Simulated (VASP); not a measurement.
# SiTe2 in VASP: notebook, part 2 of 3

VASP 6.6.1. Earlier steps stand in the parts before.

### 3 Single point, PBEsol

Contents of INCAR:

```
SYSTEM = SiTe2
PREC = Accurate
ENCUT = 500
EDIFF = 1E-6
ISMEAR = 0
SIGMA = 0.01
LREAL = .FALSE.
LASPH = .TRUE.
NELM = 120
ALGO = Normal
ISIF = 2
LWAVE = .FALSE.
LCHARG = .FALSE.
GGA = PS
NBANDS = 15
GGA_COMPAT = .FALSE.
```

Contents of KPOINTS:

```
regular mesh
0
G
  3 3 2
  0 0 0
```

Contents of POSCAR:

```
SiTe2
1.0
    3.8004700000      0.0000000000      0.0000000000
   -1.9002350000      3.2913040000      0.0000000000
    0.0000000000      0.0000000000      7.0790860000
Si Te
1 2
Direct
    0.0000000000      0.0000000000      0.0000000000
    0.3333333333      0.6666666667      0.7719953883
    0.6666666667      0.3333333333      0.2265920000
```

Potentials or basis: VASP PAW PBE potentials, release 64 (Si, Te).

Run with:

```bash
> cat potpaw_PBE.64/Si/POTCAR potpaw_PBE.64/Te/POTCAR > POTCAR
> mpirun -np 1 vasp_std > vasp.out
```

OUTCAR:

```text
SYSTEM = SiTe2
   PREC = Accurate
   ENCUT = 500
   EDIFF = 1E-6
   ISMEAR = 0
   LREAL = .FALSE.
   LASPH = .TRUE.
   NELM = 120
   ISIF = 2
   GGA = PS

 ion  position               nearest neighbor table
   1  0.000  0.000  0.000-   3 2.72   3 2.72   3 2.72   2 2.72   2 2.72   2 2.72
   2  0.333  0.667  0.772-   1 2.72   1 2.72   1 2.72
   3  0.667  0.333  0.227-   1 2.72   1 2.72   1 2.72

  LATTYP: Found a hexagonal cell.
 ALAT       =     3.8004700000
 C/A-ratio  =     1.8626869835

  Lattice vectors:

 A1 = (   3.8004700000,   0.0000000000,   0.0000000000)
 A2 = (  -1.9002350000,   3.2913040000,   0.0000000000)
 A3 = (   0.0000000000,   0.0000000000,   7.0790860000)

Analysis of symmetry for initial positions (statically):
=====================================================================
 Subroutine PRICEL returns:
 Original cell was already a primitive cell.

 Routine SETGRP: Setting up the symmetry group for a
 hexagonal supercell.

 Subroutine GETGRP returns: Found  6 space group operations
 (whereof  6 operations were pure point group operations)
 out of a pool of 24 trial point group operations.

The static configuration has the point symmetry C_3v.

Analysis of symmetry for dynamics (positions and initial velocities):
=====================================================================
 Subroutine PRICEL returns:
 Original cell was already a primitive cell.

 Routine SETGRP: Setting up the symmetry group for a
 hexagonal supercell.

 Subroutine GETGRP returns: Found  6 space group operations
 (whereof  6 operations were pure point group operations)
 out of a pool of 24 trial point group operations.

The dynamic configuration has the point symmetry C_3v.

 Subroutine INISYM returns: Found  6 space group operations
 (whereof  6 operations are pure point group operations),
 and found     1 'primitive' translations

----------------------------------------------------------------------------------------

                                     Primitive cell

  volume of cell :      88.5488

  direct lattice vectors                    reciprocal lattice vectors
     3.800470000  0.000000000  0.000000000     0.263125350  0.151915472  0.000000000
    -1.900235000  3.291304000  0.000000000     0.000000000  0.303830944  0.000000000
     0.000000000  0.000000000  7.079086000     0.000000000  0.000000000  0.141261174

  length of vectors
     3.800470000  3.800470376  7.079086000     0.303830974  0.303830944  0.141261174

  position of ions in fractional coordinates (direct lattice)
     0.000000000  0.000000000  0.000000000
     0.333333333  0.666666667  0.771995388
     0.666666667  0.333333333  0.226592000

  ion indices of the primitive-cell ions
   primitive index   ion index
                 1           1
                 2           2
                 3           3

----------------------------------------------------------------------------------------

 KPOINTS: regular mesh

Automatic generation of k-mesh.
 Grid dimensions read from file:
 generate k-points for:    3    3    2

 Generating k-lattice:

  Cartesian coordinates                     Fractional coordinates (reciprocal lattice)
     0.087708450  0.050638491  0.000000000     0.333333333  0.000000000  0.000000000
     0.000000000  0.101276981  0.000000000     0.000000000  0.333333333  0.000000000
[... 26 lines left out ...]
   ions per type =               1   2
   NGX,Y,Z   is equivalent  to a cutoff of  12.25, 12.25, 12.68 a.u.
   NGXF,Y,Z  is equivalent  to a cutoff of  24.50, 24.50, 25.36 a.u.
 SYSTEM =  SiTe2
   PREC   = accura    normal or accurate (medium, high low for compatibility)
   ISTART =      0    job   : 0-new  1-cont  2-samecut
   ICHARG =      2    charge: 1-file 2-atom 10-const
   ISPIN  =      1    spin polarized calculation?
   LNONCOLLINEAR =      F non collinear calculations
   LSORBIT =      F    spin-orbit coupling
   LASPH  =      T    aspherical Exc in radial PAW
   ENCUT  =  500.0 eV  36.75 Ry    6.06 a.u.   6.93  6.93 12.91*2*pi/ulx,y,z
   NELM   =    120;   NELMIN=  2; NELMDL= -5     # of ELM steps
   EDIFF  = 0.1E-05   stopping-criterion for ELM
   LREAL  =      F    real-space projection
   EDIFFG = 0.1E-04   stopping-criterion for IOM
   NSW    =      0    number of steps for IOM
   IBRION =     -1    ionic relax: 0-MD 1-quasi-New 2-CG
   NFREE  =      0    steps in history (QN), initial steepest desc. (CG)
   ISIF   =      2    stress and relaxation
   ISYM   =      2    0-nonsym 1-usesym 2-fastsym
   POTIM  = 0.5000    time-step for ionic-motion
   TEBEG  =    0.0;   TEEND  =   0.0 temperature during run
   PSTRESS=    0.0 pullay stress
   NELECT =      16.0000    total number of electrons
   NUPDOWN=      -1.0000    fix difference up-down
   EMIN   =  10.00;   EMAX   =-10.00  energy-range for DOS
   EFERMI =   0.00;   METHOD = LEGACY
   ISMEAR =     0;   SIGMA  =   0.01  broadening in eV -4-tet -1-fermi 0-gaus
   EFERMI_NEDOS =   21; number of points for ismear=-14 and -15
   IALGO  =     38    algorithm
   IMIX   =      4    mixing-type and parameters
     AMIX     =   0.40;   BMIX     =  1.00
     AMIX_MAG =   1.60;   BMIX_MAG =  1.00
  volume/ion in A,a.u.               =      29.52       199.19
  Fermi-wavevector in a.u.,A,eV,Ry     =   0.925523  1.748985 11.654659  0.856593
  Thomas-Fermi vector in A             =   2.051387
   LORBIT       =      0    0 simple, 1 ext, 2 COOP (PROOUT), +10 PAW based schemes
   GGA     = PS    functional components
   LHFCALC =     F    Hartree Fock is set to
   AEXX    =    0.0000 exact exchange contribution
   IVDW    =     0    specifies the selected vdW correction
   LEPSILON=     F    determine dielectric tensor
   LRPA    =     F    only Hartree local field effects (RPA)
 non-spin polarized calculation
 Gauss-broadening in eV      SIGMA  =   0.01
  energy-cutoff  :      500.00
  volume of cell :       88.55
 maximum number of plane-waves:      2265
 NGX is ok and might be reduce to    28
   NGX = 13   NGY = 13   NGZ = 25

 number of electron      16.0000001 magnetization

 Free energy of the ion-electron system (eV)
  ---------------------------------------------------
  ext. energy  EPLUGINS =         0.00000000
  ---------------------------------------------------
  free energy    TOTEN  =       -11.83270614 eV

  energy without entropy =      -11.83255724  energy(sigma->0) =      -11.83263169

 E-fermi :   5.5187     XC(G=0):  -9.1085

 val. band max:        5.5038686596   @ k =   0.0000   0.0000   0.5000
 cond. band min:       5.5364931130   @ k =   0.3333  -0.0000   0.5000
 fundamental gap:      0.0326244534
 Fermi energy:         5.5187139627

 k-point     1 :       0.0000    0.0000    0.0000
  band No.  band energies     occupation
      1      -7.9158      2.00000
      2      -5.9351      2.00000
      3      -0.9224      2.00000
      4       4.5266      2.00000
      5       4.8747      2.00000
      6       4.8747      2.00000
      7       5.4499      2.00000
      8       5.4499      2.00000
      9       6.3596      0.00000
     10       8.5437      0.00000
     11       8.7772      0.00000
     12       8.7772      0.00000
     13      10.2632      0.00000
     14      12.0983      0.00000
[... 77 lines left out ...]
      2      -5.0447      2.00000
      3      -2.6764      2.00000
      4       0.8628      2.00000
      5       0.8886      2.00000
      6       1.1244      2.00000
      7       4.4571      2.00000
      8       4.4614      2.00000
      9       6.4947      0.00000
     10       8.8423      0.00000
     11       8.8551      0.00000
     12       9.3608      0.00000
     13      12.4985      0.00000
     14      12.5039      0.00000
     15      13.1038      0.00000

------------------------ aborting loop because EDIFF is reached ----------------------------------------

  FORCE on cell =-STRESS in cart. coord.  units (eV):
  Direction    XX          YY          ZZ          XY          YZ          ZX
  --------------------------------------------------------------------------------------
  -------------------------------------------------------------------------------------
  Total        1.5799743      1.5799747     -2.5909105      0.0000000      0.0000000     -0.0000000
  in kB       28.5876269     28.5876344    -46.8792336      0.0000000      0.0000000     -0.0000000
  external PRESSURE =       3.4320093 kB  Pullay stress =       0.0000000 kB

 VOLUME and BASIS-vectors are now :
 -----------------------------------------------------------------------------
  energy-cutoff  :      500.00
  volume of cell :       88.55
      direct lattice vectors                 reciprocal lattice vectors
     3.800470000  0.000000000  0.000000000     0.263125350  0.151915472  0.000000000
    -1.900235000  3.291304000  0.000000000     0.000000000  0.303830944  0.000000000
     0.000000000  0.000000000  7.079086000     0.000000000  0.000000000  0.141261174

 POSITION                                       TOTAL-FORCE (eV/Angst)
 -----------------------------------------------------------------------------------
      0.00000      0.00000      0.00000         0.000000     -0.000000     -0.063729
     -0.00000      2.19420      5.46502         0.000000     -0.000000      0.579560
      1.90024      1.09710      1.60406        -0.000000      0.000000     -0.515832
 -----------------------------------------------------------------------------------
    total drift:                                0.000000     -0.000000      0.000000

  FREE ENERGIE OF THE ION-ELECTRON SYSTEM (eV)
  ---------------------------------------------------
  free  energy   TOTEN  =       -11.8327061428 eV

  energy  without entropy=      -11.8325572435  energy(sigma->0) =      -11.83263169
```

OSZICAR:

```text
N       E                     dE             d eps       ncg     rms          rms(c)
DAV:   1     0.508997729031E+02    0.50900E+02   -0.56001E+03   180   0.802E+02
DAV:   2    -0.822112282373E+01   -0.59121E+02   -0.55628E+02   257   0.132E+02
DAV:   3    -0.118944402189E+02   -0.36733E+01   -0.36222E+01   236   0.330E+01
DAV:   4    -0.119628495706E+02   -0.68409E-01   -0.68397E-01   269   0.537E+00
DAV:   5    -0.119633375679E+02   -0.48800E-03   -0.48800E-03   243   0.392E-01    0.829E+00
DAV:   6    -0.118677693899E+02    0.95568E-01   -0.61165E-02   215   0.145E+00    0.455E+00
DAV:   7    -0.118322122627E+02    0.35557E-01   -0.78571E-02   236   0.148E+00    0.502E-01
DAV:   8    -0.118325191398E+02   -0.30688E-03   -0.62610E-03   201   0.462E-01    0.287E-01
DAV:   9    -0.118326824039E+02   -0.16326E-03   -0.62082E-04   273   0.144E-01    0.123E-01
DAV:  10    -0.118327028866E+02   -0.20483E-04   -0.13189E-04   215   0.598E-02    0.214E-02
DAV:  11    -0.118327038890E+02   -0.10023E-05   -0.21329E-05   216   0.257E-02    0.112E-02
DAV:  12    -0.118327057281E+02   -0.18391E-05   -0.28634E-06   243   0.996E-03    0.678E-03
DAV:  13    -0.118327061428E+02   -0.41471E-06   -0.57039E-07   175   0.465E-03
   1 F= -.11832706E+02 E0= -.11832632E+02  d E =-.148899E-03
```

It took 9.6 s on 1 thread of Intel Xeon Platinum 8488C (Sapphire Rapids), shared host; peak memory 0.19 GiB.

Results:

- Free energy: -11.8327 eV
- Pressure: 0.3 GPa
- Largest force: 0.580 eV/Å
- Band gap on the k mesh: 0.03 eV (least direct gap 0.35 eV)

Forces on the atoms (eV/Å):
```
Si   0.000  0.000 -0.064
Te   0.000  0.000  0.580
Te   0.000  0.000 -0.516
```

Levels at points of the mesh, in eV from the valence-band top:
```
           k point  band 6  band 7  band 8  band 9  band 10  band 11
(0.00, 0.00, 0.00)   -0.63   -0.05   -0.05    0.86     3.04     3.27
(0.00, 0.00, 0.50)   -0.65    0.00    0.00    1.66     2.86     3.14
```

Caveat: the k points lie up to 0.64 Å⁻¹ apart; the PAW data sets were made with another functional, which shifts forces and pressure a little; spin-orbit coupling is left out, which moves the levels of the heavy elements; this functional lacks dispersion, which binds the layers, so the pressure and a relaxed spacing across them are unreliable. A k mesh can miss the band edges.

### 4 Single point, PBEsol

Contents of INCAR:

```
SYSTEM = SiTe2
PREC = Accurate
ENCUT = 500
EDIFF = 1E-6
ISMEAR = 0
SIGMA = 0.01
LREAL = .False.
LASPH = .True.
NELM = 120
ALGO = Normal
ISIF = 2
LWAVE = .False.
LCHARG = .True.
GGA = PS
LELF = .True.
LVHAR = .True.
NBANDS = 15
GGA_COMPAT = .False.
```

Contents of KPOINTS:

```
Automatic mesh
0
Gamma
  3 3 2
  0 0 0
```

Edit POSCAR of step 3 so:

```diff
@@ -9,3 +9,3 @@
     0.0000000000      0.0000000000      0.0000000000
-    0.3333333333      0.6666666667      0.7719953883
+    0.3333333333      0.6666666667      0.7734080000
     0.6666666667      0.3333333333      0.2265920000
```

Run with:

```bash
> cat potpaw_PBE.64/Si/POTCAR potpaw_PBE.64/Te/POTCAR > POTCAR
> mpirun -np 1 vasp_std > vasp.out
```

Wall time 11 s (1 thread of Intel Xeon Platinum 8488C (Sapphire Rapids), shared host); peak memory 0.19 GiB.

The run converged. Its results:

```
Free energy            : -11.8382 eV
Pressure               : 0.5 GPa
Largest force          : 0.510 eV/Å
Band gap on the k mesh : 0.05 eV (least direct gap 0.35 eV)
```

Forces on the atoms (eV/Å):
```
Si   0.000  0.000  0.000
Te   0.000  0.000  0.510
Te   0.000  0.000 -0.510
```

Stress tensor (GPa, compression positive):
```
 2.93  0.00  0.00
 0.00  2.93  0.00
 0.00  0.00 -4.43
```

Levels at points of the mesh, in eV from the valence-band top:
```tsv
k point	band 5	band 6	band 7	band 8	band 9	band 10	band 11	band 12
(0.00, 0.00, 0.00)	-0.63	-0.63	-0.05	-0.05	0.88	3.04	3.29	3.29
(0.00, 0.00, 0.50)	-0.65	-0.65	0.00	0.00	1.66	2.87	3.16	3.16
```

Caveat: the k points lie up to 0.64 Å⁻¹ apart; the PAW data sets were made with another functional, which shifts forces and pressure a little; spin-orbit coupling is left out, which moves the levels of the heavy elements; this functional lacks dispersion, which binds the layers, so the pressure and a relaxed spacing across them are unreliable.

[end of part 2 of 3]
